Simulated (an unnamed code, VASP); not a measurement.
# Se (Selenium) in two plane-wave programs, part 2 of 3

Aim: how closely do two programs agree when they are given the same cell, functional and k mesh? The structure shown comes from an earlier run, which isn't shown and may have moved the atoms alone.

VASP 6.6.1 and the unnamed code.

So far: The starting structure; the unnamed code: elastic constants, LDA.

### 3. VASP: elastic constants, LDA

Level of this step: LDA; plane waves and PAW (Se) (VASP).

The same cell, functional (in two slightly different forms), mesh and smearing now go to VASP, with its own data sets.

Lines of VASP's logs that name or quote its potential files are left out.

INCAR reads:

```
SYSTEM = Se
PREC = Accurate
ENCUT = 500
EDIFF = 1E-08
NELM = 120
ISMEAR = 0
SIGMA = 0.02
LREAL = .FALSE.
ALGO = Normal
GGA = CA
NBANDS = 15
LORBIT = 11
LWAVE = .FALSE.
LCHARG = .FALSE.
ISIF = 3
IBRION = 6
NFREE = 2
POTIM = 0.015
NSW = 1
LASPH = .TRUE.
GGA_COMPAT = .FALSE.
EFERMI = MIDGAP
KPAR = 2
KBLOWUP = .FALSE.
```

POSCAR reads:

```
Se
1.0
    3.9497451648      0.0000000000      0.0000000000
   -1.9748725824      3.4205796512      0.0000000000
    0.0000000000      0.0000000000      5.1153905263
Se
3
Direct
    0.2554817705      0.0000000000      0.3333333333
    0.0000000000      0.2554817705      0.6666666667
    0.7445182295      0.7445182295      0.0000000000
```

KPOINTS reads:

```
Automatic mesh
0
Gamma
6 6 6
0 0 0
```

Potentials, in the order of the species: Se (LDA family, release 64).

Launch:

```sh
mpirun -np 2 vasp_std
```

Numbers of over 12 decimals in the logs are rounded to 6 here.

The log of the run:

```text
[banner, memory and clock lines left out]
running    2 mpi-ranks, on    1 nodes
 distrk:  each k-point on    1 cores,    2 groups
 distr:  one band on    1 cores,    1 groups

 POSCAR found type information on POSCAR Se
 POSCAR found :  1 types and       3 ions
 LDA part: xc-table for (Slater(with rela. corr.)+CA(PZ))
 , standard interpolation
 POSCAR, INCAR and KPOINTS ok, starting setup
 FFT: planning ... GRIDC
 FFT: planning ... GRID_SOFT
 FFT: planning ... GRID
 WAVECAR not read
 WARNING: random wavefunctions but no delay for mixing, default for NELMDL
 entering main loop
       N       E                     dE             d eps       ncg     rms          rms(c)
DAV:   1     0.763372357310E+02    0.76337E+02   -0.72487E+03  1020   0.984E+02
DAV:   2    -0.779917506792E+01   -0.84136E+02   -0.80013E+02  1398   0.162E+02
DAV:   3    -0.125316999607E+02   -0.47325E+01   -0.47149E+01  1216   0.437E+01
DAV:   4    -0.125626437248E+02   -0.30944E-01   -0.30938E-01  1356   0.415E+00
DAV:   5    -0.125628389844E+02   -0.19526E-03   -0.19525E-03  1272   0.318E-01    0.765E+00
DAV:   6    -0.124993137088E+02    0.63525E-01   -0.30684E-02  1286   0.113E+00    0.468E+00
DAV:   7    -0.124762089021E+02    0.23105E-01   -0.59137E-02  1209   0.150E+00    0.185E-01
DAV:   8    -0.124753218558E+02    0.88705E-03   -0.85572E-03  1167   0.590E-01    0.112E-01
DAV:   9    -0.124753476247E+02   -0.25769E-04   -0.24022E-04  1412   0.108E-01    0.303E-02
DAV:  10    -0.124753405790E+02    0.70457E-05   -0.28894E-05  1293   0.360E-02    0.642E-03
DAV:  11    -0.124753410754E+02   -0.49640E-06   -0.57757E-06  1377   0.140E-02    0.359E-03
DAV:  12    -0.124753408199E+02    0.25557E-06   -0.76122E-07  1216   0.550E-03    0.117E-03
DAV:  13    -0.124753408004E+02    0.19481E-07   -0.13314E-07  1349   0.209E-03    0.342E-04
DAV:  14    -0.124753407993E+02    0.10801E-08   -0.21338E-08   912   0.929E-04
   1 F= -.12475341E+02 E0= -.12475341E+02  d E =-.232818E-25
[... from here on, the cycles between the ionic steps are left out ...]
   2 F= -.12472039E+02 E0= -.12472039E+02  d E =-.328810E-30
   3 F= -.12469731E+02 E0= -.12469731E+02  d E =-.279506E-17
  10 F= -.12471685E+02 E0= -.12471685E+02  d E =-.289241E-22
  11 F= -.12471780E+02 E0= -.12471780E+02  d E =-.738987E-23
  12 F= -.12471740E+02 E0= -.12471740E+02  d E =-.225027E-22
  13 F= -.12471740E+02 E0= -.12471740E+02  d E =-.225118E-22
  14 F= -.12475298E+02 E0= -.12475298E+02  d E =-.106036E-25
  15 F= -.12474264E+02 E0= -.12474264E+02  d E =-.811036E-25
  16 F= -.12474933E+02 E0= -.12474933E+02  d E =-.147117E-23
  17 F= -.12474933E+02 E0= -.12474933E+02  d E =-.147386E-23
  18 F= -.12474496E+02 E0= -.12474496E+02  d E =-.317749E-23
 Finite differences progress:
  Degree of freedom:   9/  9
  Displacement:        1/  2
  Total:              17/ 18
 bond charge predicted
       N       E                     dE             d eps       ncg     rms          rms(c)
DAV:   1    -0.124736217103E+02    0.87408E-03   -0.38621E-01  3395   0.336E+00    0.272E-01
DAV:   2    -0.124745419764E+02   -0.92027E-03   -0.16545E-02  4522   0.778E-01    0.142E-01
DAV:   3    -0.124745172489E+02    0.24728E-04   -0.46882E-04  3913   0.149E-01    0.663E-02
DAV:   4    -0.124744960728E+02    0.21176E-04   -0.60917E-05  4662   0.466E-02    0.185E-02
DAV:   5    -0.124744940377E+02    0.20351E-05   -0.69610E-06  4340   0.199E-02    0.466E-03
DAV:   6    -0.124744939878E+02    0.49862E-07   -0.97931E-07  4284   0.624E-03    0.243E-03
DAV:   7    -0.124744939616E+02    0.26239E-07   -0.17781E-07  4298   0.254E-03    0.516E-04
DAV:   8    -0.124744939599E+02    0.16751E-08   -0.22775E-08  3247   0.107E-03
  19 F= -.12474494E+02 E0= -.12474494E+02  d E =-.317629E-23
 Finite differences progress:
  Degree of freedom:   9/  9
  Displacement:        2/  2
  Total:              18/ 18
```

OUTCAR, selected parts (step 3):

```text
ion  position               nearest neighbor table
   1  0.255  0.000  0.333-   3 2.44   2 2.44
   2  0.000  0.255  0.667-   3 2.44   1 2.44
   3  0.745  0.745  0.000-   1 2.44   2 2.44

  LATTYP: Found a hexagonal cell.
 ALAT       =     3.9497451648
 C/A-ratio  =     1.2951191312

 Subroutine GETGRP returns: Found  6 space group operations
 (whereof  2 operations were pure point group operations)

The static configuration has the point symmetry C_2 .
 The point group associated with its full space group is D_3 .

 Found     34 irreducible k-points:

   k-points           NKPTS =     34   k-points in BZ     NKDIM =     34   number of bands    NBANDS=     15

   dimension x,y,z NGX =    30 NGY =   30 NGZ =   40
   dimension x,y,z NGXF=    60 NGYF=   60 NGZF=   80

   ENCUT  =  500.0 eV  36.75 Ry    6.06 a.u.   7.20  7.20  9.33*2*pi/ulx,y,z

   NELECT =      18.0000    total number of electrons

 k-points in reciprocal lattice and weights: Automatic mesh
   0.00000000  0.00000000  0.00000000       0.005
   0.16666667  0.00000000  0.00000000       0.028
   0.33333333 -0.00000000  0.00000000       0.028
   0.50000000  0.00000000  0.00000000       0.014
   0.16666667  0.16666667  0.00000000       0.028
   0.33333333  0.16666667  0.00000000       0.056
   0.33333333  0.33333333  0.00000000       0.009
   0.00000000  0.00000000  0.16666667       0.009
   0.16666667  0.00000000  0.16666667       0.028
[...]
0.33333333  0.16666667  0.50000000       0.056
   0.33333333  0.33333333  0.50000000       0.009

 average (electrostatic) potential at core
       1 -60.7644       2 -60.7434       3 -60.7853

 E-fermi :   4.6010

 k-point     1 :       0.0000    0.0000    0.0000
  band No.  band energies     occupation
    ...
      5       1.0074      2.00000
      6       1.0109      2.00000
      7       2.4517      2.00000
      8       2.4582      2.00000
      9       3.7358      2.00000
     10       5.7393      0.00000
     11       5.7906      0.00000
     12       6.4268      0.00000
     13      10.6009      0.00000
     14      10.6395      0.00000
    ...

 k-point     2 :       0.1667    0.0000    0.0000
  band No.  band energies     occupation
    ...
      5       0.2743      2.00000
      6       0.7439      2.00000
      7       2.8367      2.00000
      8       3.2776      2.00000
      9       3.5934      2.00000
     10       5.5700      0.00000
     11       5.7106      0.00000
     12       6.3971      0.00000
     13      10.0468      0.00000
     14      10.6059      0.00000
    ...

 k-point     3 :       0.3333   -0.0000    0.0000
  band No.  band energies     occupation
    ...
      5      -0.5308      2.00000
      6       0.2448      2.00000
      7       1.7023      2.00000
      8       3.0926      2.00000
      9       3.4858      2.00000
     10       5.6646      0.00000
     11       5.8867      0.00000
     12       7.7755      0.00000
     13       8.8194      0.00000
     14      11.6609      0.00000
    ...

  Total        0.0713056      0.0701249      0.1370692      0.0436330      0.0008697      0.1119641
  in kB        1.6530518      1.6256816      3.1776272      1.0115277      0.0201626      2.5956244
  external PRESSURE =       2.1521202 kB  Pullay stress =       0.0000000 kB

  energy-cutoff  :      500.00
  volume of cell :       69.11
      direct lattice vectors                 reciprocal lattice vectors
     3.949745165  0.000000000  0.000000000     0.253180891  0.146174056  0.000000000
    -1.974872582  3.420579651  0.000000000     0.000000000  0.292348111  0.000000000
     0.000000000  0.000000000  5.115390526     0.000000000  0.000000000  0.195488496

 POSITION                                       TOTAL-FORCE (eV/Angst)
 -----------------------------------------------------------------------------------
      1.00909      0.00000      1.69013         0.035570      0.009732      0.112880
     -0.50454      0.87390      3.41026        -0.009356      0.024999     -0.055314
      1.47033      2.54668      0.00000        -0.026214     -0.034731     -0.057566
 -----------------------------------------------------------------------------------
    total drift:                                0.000065      0.000009     -0.000156

  FREE ENERGIE OF THE ION-ELECTRON SYSTEM (eV)
  ---------------------------------------------------
  free  energy   TOTEN  =       -12.4744939599 eV

  energy  without entropy=      -12.4744939599  energy(sigma->0) =      -12.47449396

  SYMMETRIZED ELASTIC MODULI (kBar)
 Direction    XX          YY          ZZ          XY          YZ          ZX
 --------------------------------------------------------------------------------
 XX         916.4949    329.2575    698.7627      0.0000    328.3699      0.0000
 YY         329.2575    916.4949    698.7627      0.0000   -328.3699      0.0000
 ZZ         698.7627    698.7627   1560.7351      0.0000      0.0000      0.0000
 XY          -0.0000      0.0000      0.0000    293.6187      0.0000    328.3699
 YZ         328.3699   -328.3699     -0.0000      0.0000    742.4716     -0.0000
 ZX           0.0000      0.0000     -0.0000    328.3699     -0.0000    742.4715
 --------------------------------------------------------------------------------

 Eigenvectors and eigenvalues of the dynamical matrix
 ----------------------------------------------------

   1 f  =    5.993475 THz    37.658114 2PiTHz  199.920808 cm-1    24.787010 meV
             X         Y         Z           dx          dy          dz
      1.009088  0.000000  1.705130     0.028709   -0.128112   -0.775865
     -0.504544  0.873896  3.410260    -0.125307    0.039204    0.538489
      1.470329  2.546684  0.000000     0.096602    0.088927    0.237376

   2 f  =    5.993475 THz    37.658114 2PiTHz  199.920808 cm-1    24.787010 meV
             X         Y         Z           dx          dy          dz
      1.009088  0.000000  1.705130     0.128125    0.028706    0.173848
     -0.504544  0.873896  3.410260    -0.039192   -0.125309    0.584995
      1.470329  2.546684  0.000000    -0.088915    0.096599   -0.758843

   3 f  =    5.346477 THz    33.592905 2PiTHz  178.339270 cm-1    22.111242 meV
             X         Y         Z           dx          dy          dz
      1.009088  0.000000  1.705130     0.577350    0.000000   -0.000000
     -0.504544  0.873896  3.410260    -0.288675    0.500000    0.000000
      1.470329  2.546684  0.000000    -0.288675   -0.500000   -0.000000

   4 f  =    4.078298 THz    25.624700 2PiTHz  136.037367 cm-1    16.866476 meV
             X         Y         Z           dx          dy          dz
      1.009088  0.000000  1.705130     0.189582   -0.529440    0.174798
     -0.504544  0.873896  3.410260    -0.553245    0.100237   -0.141639
      1.470329  2.546684  0.000000     0.363485    0.428705   -0.033159

   5 f  =    4.078298 THz    25.624700 2PiTHz  136.037367 cm-1    16.866476 meV
             X         Y         Z           dx          dy          dz
      1.009088  0.000000  1.705130     0.529108    0.189700   -0.062631
     -0.504544  0.873896  3.410260    -0.100569   -0.553126   -0.120064
      1.470329  2.546684  0.000000    -0.429037    0.363604    0.182695

   6 f  =    4.004953 THz    25.163861 2PiTHz  133.590850 cm-1    16.563147 meV
             X         Y         Z           dx          dy          dz
      1.009088  0.000000  1.705130    -0.000000   -0.577350   -0.000027
     -0.504544  0.873896  3.410260     0.500000    0.288675   -0.000027
      1.470329  2.546684  0.000000    -0.500000    0.288675   -0.000027

   7 f/i=    0.000187 THz     0.001175 2PiTHz    0.006241 cm-1     0.000774 meV
             X         Y         Z           dx          dy          dz
      1.009088  0.000000  1.705130     0.000000   -0.000027    0.577350
     -0.504544  0.873896  3.410260     0.000023    0.000013    0.577350
      1.470329  2.546684  0.000000    -0.000023    0.000013    0.577350

   8 f/i=    0.001246 THz     0.007830 2PiTHz    0.041570 cm-1     0.005154 meV
             X         Y         Z           dx          dy          dz
      1.009088  0.000000  1.705130    -0.309027   -0.487598   -0.000056
     -0.504544  0.873896  3.410260    -0.308766   -0.487734    0.000058
      1.470329  2.546684  0.000000    -0.309015   -0.487892   -0.000003

   9 f/i=    0.001246 THz     0.007830 2PiTHz    0.041570 cm-1     0.005154 meV
             X         Y         Z           dx          dy          dz
      1.009088  0.000000  1.705130     0.487885   -0.308845   -0.000035
     -0.504544  0.873896  3.410260     0.487748   -0.309106   -0.000030
      1.470329  2.546684  0.000000     0.487591   -0.308857    0.000066

 ELASTIC MODULI CONTR FROM IONIC RELAXATION (kBar)
 Direction    XX          YY          ZZ          XY          YZ          ZX
 --------------------------------------------------------------------------------
 XX        -407.2894   -178.9156   -335.9506      0.0000   -162.2763      0.0000
 YY        -178.9156   -407.2894   -335.9506     -0.0000    162.2763     -0.0000
 ZZ        -335.9506   -335.9506   -385.0627     -0.0000     -0.0000     -0.0000
 XY           0.0000     -0.0000     -0.0000   -114.1869      0.0000   -162.2764
 YZ        -162.2763    162.2763      0.0000      0.0000   -274.8783      0.0000
 ZX          -0.0000     -0.0000     -0.0000   -162.2764      0.0000   -274.8785
 --------------------------------------------------------------------------------

 TOTAL ELASTIC MODULI (kBar)
 Direction    XX          YY          ZZ          XY          YZ          ZX
 --------------------------------------------------------------------------------
 XX         509.2056    150.3419    362.8121      0.0000    166.0936      0.0000
 YY         150.3419    509.2056    362.8121     -0.0000   -166.0936     -0.0000
 ZZ         362.8121    362.8121   1175.6725     -0.0000     -0.0000     -0.0000
 XY           0.0000     -0.0000     -0.0000    179.4318      0.0000    166.0936
 YZ         166.0936   -166.0936      0.0000      0.0000    467.5933      0.0000
 ZX          -0.0000     -0.0000     -0.0000    166.0936      0.0000    467.5931
 --------------------------------------------------------------------------------

 total charge
# of ion       s       p       d       tot
------------------------------------------
    1        1.531   2.141   0.060   3.732
    2        1.531   2.141   0.060   3.732
    3        1.531   2.141   0.060   3.732
--------------------------------------------------
tot          4.592   6.423   0.180  11.195

[... 3 further parts left out ...]
```

Levels, forces or a CONTCAR printed for this step are those of its last displaced cell, not of the structure at rest.

### 4. Comparison

Known differences besides the potentials themselves: the two LDA forms differ slightly; the data sets hold 48 valence electrons in the unnamed code (on its default PAW (the set named soft_2) files) and 18 in VASP; the cutoff is 420 eV in the unnamed code and 500 eV in VASP; VASP's log shows a relativistic correction to its local exchange, the unnamed code's none; VASP takes each elastic constant from one size of strain, the unnamed code from those that its log lists. Total energies have different zeros and are not compared.

The two programs side by side:

| quantity | unnamed code | VASP | difference |
| --- | --- | --- | --- |
| C11 (GPa) | 50.0 | 50.9 | -1.78 % |
| C22 (GPa) | 50.0 | 50.9 | -1.78 % |
| C33 (GPa) | 117.4 | 117.6 | -0.14 % |
| C12 (GPa) | 14.7 | 15.0 | -2.17 % |
| C13 (GPa) | 35.6 | 36.3 | -1.86 % |
| C23 (GPa) | 35.6 | 36.3 | -1.86 % |
| C44 (GPa) | 46.7 | 46.8 | -0.19 % |
| C55 (GPa) | 46.7 | 46.8 | -0.19 % |
| C66 (GPa) | 17.7 | 17.9 | -1.58 % |

(Continued in part 3 of 3.)

[Lines on the potential files, build, host, timing and source positions are cut from VASP's logs without a mark.]

[Logs are printed without paths, hosts, clocks, repeated set-up lines and the standing remarks that a program may print on its own settings, such as how far it seeks lower states.]

[Hosts, paths, dates, database ids (printed as entryN), source tags and the programs' standing remarks are cut or masked in the printed files.]

[VASP runs that did not converge can be left out without a line of their own.]
